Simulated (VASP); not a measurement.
# Ti9Cl in VASP: single point with PBE

Aim: the single point of Ti9Cl with PBE.

Everything below comes from runs of VASP 6.6.1. Logs are shortened: lines on timing, memory, paths and dates and some standing lists are left out, and cuts for length are marked.

## Step 1: The cell of the first run

The cell holds a slab with vacuum, 10 atoms: a = 2.832 Å, b = 7.932 Å, c = 19.927 Å, α = 90.00°, β = 90.00°, γ = 90.00°.

## Step 2: Single point, PBE

Input file INCAR:

```
SYSTEM = Ti9Cl
ALGO = Normal
DIPOL = 0.5 0.5 0.331
EDIFF = 1E-6
ENCUT = 400
GGA = PE
GGA_COMPAT = .False.
IDIPOL = 3
ISIF = 2
ISMEAR = 0
LASPH = .True.
LCHARG = .True.
LDIPOL = .True.
LELF = .True.
LREAL = .False.
LVACPOTAV = .True.
LVHAR = .True.
LWAVE = .False.
NBANDS = 68
NELM = 120
NELMDL = -8
PREC = Accurate
SIGMA = 0.1
```

Input file KPOINTS:

```
k-points
0
Gamma
  9 4 1
  0 0 0
```

Input file POSCAR:

```
Ti9Cl
1.0
    2.8319727881      0.0000000000      0.0000000000
    0.0000000000      7.9316622551      0.0000000000
    0.0000000000      0.0000000000     19.9268841162
Ti Cl
9 1
Direct
    0.0000000000      0.5000000000      0.2007338416
    0.5000000000      0.1666666667      0.2007338416
    0.5000000000      0.8333333333      0.2007338416
    0.0000000000      0.0000000000      0.3122110455
    0.5000000000      0.6684928875      0.3108725352
    0.5000000000      0.3315071125      0.3108725352
    0.0000000000      0.5000000000      0.4177589340
    0.5000000000      0.1666364294      0.4228902054
    0.5000000000      0.8333635706      0.4228902054
    1.0000000000      0.9999697627      0.5081285464
```

Potentials or basis: VASP PAW PBE potentials, release 64 (Ti_sv, Cl).

Command:

```bash
$ cat potpaw_PBE.64/Ti_sv/POTCAR potpaw_PBE.64/Cl/POTCAR > POTCAR
$ mpirun -np 1 vasp_std > vasp.out
```

OUTCAR:

```text
SYSTEM = Ti9Cl
   EDIFF = 1E-6
   ENCUT = 400
   GGA = PE
   ISIF = 2
   ISMEAR = 0
   LASPH = .True.
   LREAL = .False.
   NELM = 120
   NELMDL = -8
   PREC = Accurate

 ion  position               nearest neighbor table
   1  0.000  0.500  0.201-
   2  0.500  0.167  0.201-   6 2.55   3 2.64
   3  0.500  0.833  0.201-   5 2.55   2 2.64
   4  0.000  0.000  0.312-
   5  0.500  0.668  0.311-   3 2.55   9 2.59   6 2.67   7 2.89   7 2.89
   6  0.500  0.332  0.311-   2 2.55   8 2.59   5 2.67   7 2.89   7 2.89
   7  0.000  0.500  0.418-   5 2.89   6 2.89   5 2.89   6 2.89
   8  0.500  0.167  0.423-  10 2.58  10 2.58   6 2.59   9 2.64
   9  0.500  0.833  0.423-  10 2.58  10 2.58   5 2.59   8 2.64
  10  0.000  1.000  0.508-   9 2.58   9 2.58   8 2.58   8 2.58

  LATTYP: Found a simple orthorhombic cell.
 ALAT       =     2.8319727881
 B/A-ratio  =     2.8007551091
 C/A-ratio  =     7.0363967479

  Lattice vectors:

 A1 = (   2.8319727881,   0.0000000000,   0.0000000000)
 A2 = (   0.0000000000,   7.9316622551,   0.0000000000)
 A3 = (   0.0000000000,   0.0000000000,  19.9268841162)

Analysis of symmetry for initial positions (statically):
=====================================================================
 Subroutine PRICEL returns:
 Original cell was already a primitive cell.

 Routine SETGRP: Setting up the symmetry group for a
 simple orthorhombic supercell.

 Subroutine GETGRP returns: Found  2 space group operations
 (whereof  2 operations were pure point group operations)
 out of a pool of  8 trial point group operations.

The static configuration has the point symmetry C_1h.

Analysis of symmetry for dynamics (positions and initial velocities):
=====================================================================
 Subroutine PRICEL returns:
 Original cell was already a primitive cell.

 Routine SETGRP: Setting up the symmetry group for a
 simple orthorhombic supercell.

 Subroutine GETGRP returns: Found  2 space group operations
 (whereof  2 operations were pure point group operations)
 out of a pool of  8 trial point group operations.

The dynamic configuration has the point symmetry C_1h.

 Subroutine INISYM returns: Found  2 space group operations
 (whereof  2 operations are pure point group operations),
 and found     1 'primitive' translations

----------------------------------------------------------------------------------------

                                     Primitive cell

  volume of cell :     447.6027

  direct lattice vectors                    reciprocal lattice vectors
     2.831972788  0.000000000  0.000000000     0.353110738  0.000000000  0.000000000
     0.000000000  7.931662255  0.000000000     0.000000000  0.126076977  0.000000000
     0.000000000  0.000000000 19.926884116     0.000000000  0.000000000  0.050183460

  length of vectors
     2.831972788  7.931662255 19.926884116     0.353110738  0.126076977  0.050183460

  position of ions in fractional coordinates (direct lattice)
     0.000000000  0.500000000  0.200733842
     0.500000000  0.166666667  0.200733842
     0.500000000  0.833333333  0.200733842
     0.000000000  0.000000000  0.312211045
     0.500000000  0.668492888  0.310872535
     0.500000000  0.331507112  0.310872535
     0.000000000  0.500000000  0.417758934
     0.500000000  0.166636429  0.422890205
     0.500000000  0.833363571  0.422890205
     0.000000000  0.999969763  0.508128546

  ion indices of the primitive-cell ions
   primitive index   ion index
                 1           1
                 2           2
                 3           3
                 4           4
                 5           5
                 6           6
                 7           7
                 8           8
                 9           9
                10          10

----------------------------------------------------------------------------------------

 KPOINTS: k-points

Automatic generation of k-mesh.
 Grid dimensions read from file:
 generate k-points for:    9    4    1

 Generating k-lattice:

  Cartesian coordinates                     Fractional coordinates (reciprocal lattice)
     0.039234526  0.000000000  0.000000000     0.111111111  0.000000000  0.000000000
     0.000000000  0.031519244  0.000000000     0.000000000  0.250000000  0.000000000
     0.000000000  0.000000000  0.050183460     0.000000000  0.000000000  1.000000000

  Length of vectors
     0.039234526  0.031519244  0.050183460

  Shift w.r.t. Gamma in fractional coordinates (k-lattice)
     0.000000000  0.000000000  0.000000000

 Subroutine IBZKPT returns following result:
 ===========================================

 Found     15 irreducible k-points:

 Following reciprocal coordinates:
            Coordinates               Weight
  0.000000  0.000000  0.000000      1.000000
  0.111111  0.000000  0.000000      2.000000
  0.222222  0.000000  0.000000      2.000000
  0.333333  0.000000  0.000000      2.000000
  0.444444  0.000000  0.000000      2.000000
  0.000000  0.250000  0.000000      2.000000
  0.111111  0.250000  0.000000      4.000000
  0.222222  0.250000  0.000000      4.000000
  0.333333  0.250000  0.000000      4.000000
  0.444444  0.250000  0.000000      4.000000
  0.000000  0.500000  0.000000      1.000000
  0.111111  0.500000  0.000000      2.000000
  0.222222  0.500000  0.000000      2.000000
  0.333333  0.500000  0.000000      2.000000
  0.444444  0.500000  0.000000      2.000000
   k-points           NKPTS =     15   k-points in BZ     NKDIM =     15   number of bands    NBANDS=     68
   number of dos      NEDOS =    301   number of ions     NIONS =     10
   total plane-waves  NPLWV = 136080
   dimension x,y,z NGX =    18 NGY =   54 NGZ =  140
   dimension x,y,z NGXF=    36 NGYF=  108 NGZF=  280
   ions per type =               9   1
   NGX,Y,Z   is equivalent  to a cutoff of  10.57, 11.32, 11.68 a.u.
   NGXF,Y,Z  is equivalent  to a cutoff of  21.13, 22.64, 23.36 a.u.
 SYSTEM =  Ti9Cl
   PREC   = accura    normal or accurate (medium, high low for compatibility)
   ISTART =      0    job   : 0-new  1-cont  2-samecut
   ICHARG =      2    charge: 1-file 2-atom 10-const
   ISPIN  =      1    spin polarized calculation?
   LNONCOLLINEAR =      F non collinear calculations
   LSORBIT =      F    spin-orbit coupling
   LASPH  =      T    aspherical Exc in radial PAW
   ENCUT  =  400.0 eV  29.40 Ry    5.42 a.u.   4.62 12.93 32.50*2*pi/ulx,y,z
   NELM   =    120;   NELMIN=  2; NELMDL= -8     # of ELM steps
   EDIFF  = 0.1E-05   stopping-criterion for ELM
   LREAL  =      F    real-space projection
   EDIFFG = 0.1E-04   stopping-criterion for IOM
   NSW    =      0    number of steps for IOM
   IBRION =     -1    ionic relax: 0-MD 1-quasi-New 2-CG
   NFREE  =      0    steps in history (QN), initial steepest desc. (CG)
   ISIF   =      2    stress and relaxation
   ISYM   =      2    0-nonsym 1-usesym 2-fastsym
   POTIM  = 0.5000    time-step for ionic-motion
   TEBEG  =    0.0;   TEEND  =   0.0 temperature during run
   PSTRESS=    0.0 pullay stress
   NELECT =     115.0000    total number of electrons
   NUPDOWN=      -1.0000    fix difference up-down
   EMIN   =  10.00;   EMAX   =-10.00  energy-range for DOS
   EFERMI =   0.00;   METHOD = LEGACY
   ISMEAR =     0;   SIGMA  =   0.10  broadening in eV -4-tet -1-fermi 0-gaus
   EFERMI_NEDOS =   21; number of points for ismear=-14 and -15
   IALGO  =     38    algorithm
   IMIX   =      4    mixing-type and parameters
     AMIX     =   0.40;   BMIX     =  1.00
     AMIX_MAG =   1.60;   BMIX_MAG =  1.00
  volume/ion in A,a.u.               =      44.76       302.06
  Fermi-wavevector in a.u.,A,eV,Ry     =   1.040742  1.966718 14.737077  1.083145
  Thomas-Fermi vector in A             =   2.175332
   LORBIT       =      0    0 simple, 1 ext, 2 COOP (PROOUT), +10 PAW based schemes
   GGA     = PE    functional components
   LHFCALC =     F    Hartree Fock is set to
   AEXX    =    0.0000 exact exchange contribution
   IVDW    =     0    specifies the selected vdW correction
   LEPSILON=     F    determine dielectric tensor
   LRPA    =     F    only Hartree local field effects (RPA)
 non-spin polarized calculation
 Gauss-broadening in eV      SIGMA  =   0.10
  energy-cutoff  :      400.00
  volume of cell :      447.60
 maximum number of plane-waves:      8178
   NGX =  9   NGY = 25   NGZ = 65

 dipolmoment           0.000000      0.000000      0.137848 electrons x Angstroem

 number of electron     115.0000116 magnetization

 dipolmoment           0.000000      0.000000     -0.036754 electrons x Angstroem

 Free energy of the ion-electron system (eV)
  ---------------------------------------------------
  ext. energy  EPLUGINS =         0.00000000
  ---------------------------------------------------
  free energy    TOTEN  =       -69.53127132 eV

  energy without entropy =      -69.46008367  energy(sigma->0) =      -69.49567749

 E-fermi :   0.7185     XC(G=0):  -5.2603

 val. band max:        0.7165730828   @ k =   0.0000   0.2500   0.0000
 cond. band min:       0.7225974078   @ k =   0.4444   0.0000   0.0000
 fundamental gap:      0.0060243250
 Fermi energy:         0.7185092121

 k-point     1 :       0.0000    0.0000    0.0000
  band No.  band energies     occupation
      1     -56.3186      2.00000
      2     -56.2613      2.00000
      3     -56.1203      2.00000
      4     -56.0587      2.00000
      5     -56.0175      2.00000
      6     -55.9551      2.00000
[... 60 lines left out ...]
     67       1.8777      0.00000
     68       1.9073      0.00000
[... 992 lines left out ...]
     67       1.9360      0.00000
     68       1.9640      0.00000

------------------------ aborting loop because EDIFF is reached ----------------------------------------

  FORCE on cell =-STRESS in cart. coord.  units (eV):
  Direction    XX          YY          ZZ          XY          YZ          ZX
  --------------------------------------------------------------------------------------
  -------------------------------------------------------------------------------------
  Total       -1.6502663     -1.3212452      0.4827322      0.0000000      0.0009117      0.0000000
  in kB       -5.9070675     -4.7293484      1.7279222      0.0000000      0.0032632      0.0000000
  external PRESSURE =      -2.9694979 kB  Pullay stress =       0.0000000 kB

 VOLUME and BASIS-vectors are now :
 -----------------------------------------------------------------------------
  energy-cutoff  :      400.00
  volume of cell :      447.60
      direct lattice vectors                 reciprocal lattice vectors
     2.831972788  0.000000000  0.000000000     0.353110738  0.000000000  0.000000000
     0.000000000  7.931662255  0.000000000     0.000000000  0.126076977  0.000000000
     0.000000000  0.000000000 19.926884116     0.000000000  0.000000000  0.050183460

 POSITION                                       TOTAL-FORCE (eV/Angst)
 -----------------------------------------------------------------------------------
      0.00000      3.96583      4.00000         0.000000      0.000008      0.210974
      1.41599      1.32194      4.00000         0.000000      0.013054     -0.051494
      1.41599      6.60972      4.00000         0.000000     -0.013070     -0.051499
      0.00000      0.00000      6.22139         0.000000      0.000039     -0.340423
      1.41599      5.30226      6.19472         0.000000     -0.140490     -0.246183
      1.41599      2.62940      6.19472         0.000000      0.140461     -0.246166
      0.00000      3.96583      8.32463         0.000000     -0.000143     -0.233288
      1.41599      1.32170      8.42688         0.000000      0.188414      0.477208
      1.41599      6.60996      8.42688         0.000000     -0.188844      0.476817
      0.00000      7.93142     10.12542         0.000000      0.000571      0.004054
 -----------------------------------------------------------------------------------
    total drift:                                0.000000     -0.000012      0.001320

  FREE ENERGIE OF THE ION-ELECTRON SYSTEM (eV)
  ---------------------------------------------------
  free  energy   TOTEN  =       -69.5312713155 eV

  energy  without entropy=      -69.4600836701  energy(sigma->0) =      -69.49567749

 vacuum level on the upper side and lower side of the slab         4.763         5.059
```

Wall time 9.7 min (1 thread of Oxide Virtual Turin-like, shared host); peak memory 0.43 GiB.

What came out:

- Free energy: -69.5313 eV
- Largest force: 0.513 eV/Å
- Band gap on the k mesh: zero (an odd number of electrons rules out a gap without spin polarisation)

Forces on the atoms (eV/Å):
```
Ti   0.000  0.000  0.211
Ti   0.000  0.013 -0.051
Ti   0.000 -0.013 -0.051
Ti   0.000  0.000 -0.340
Ti   0.000 -0.140 -0.246
Ti   0.000  0.140 -0.246
Ti   0.000  0.000 -0.233
Ti   0.000  0.188  0.477
Ti   0.000 -0.189  0.477
Cl   0.000  0.001  0.004
```

Levels at points of the mesh, in eV from the Fermi level:
```
           k point  band 54  band 55  band 56  band 57  band 58  band 59  band 60  band 61
(0.00, 0.00, 0.00)    -0.44    -0.42    -0.23    -0.20    -0.16    -0.12    -0.05     0.13
(0.00, 0.50, 0.00)    -0.54    -0.42    -0.28    -0.22     0.10     0.17     0.19     0.26
```
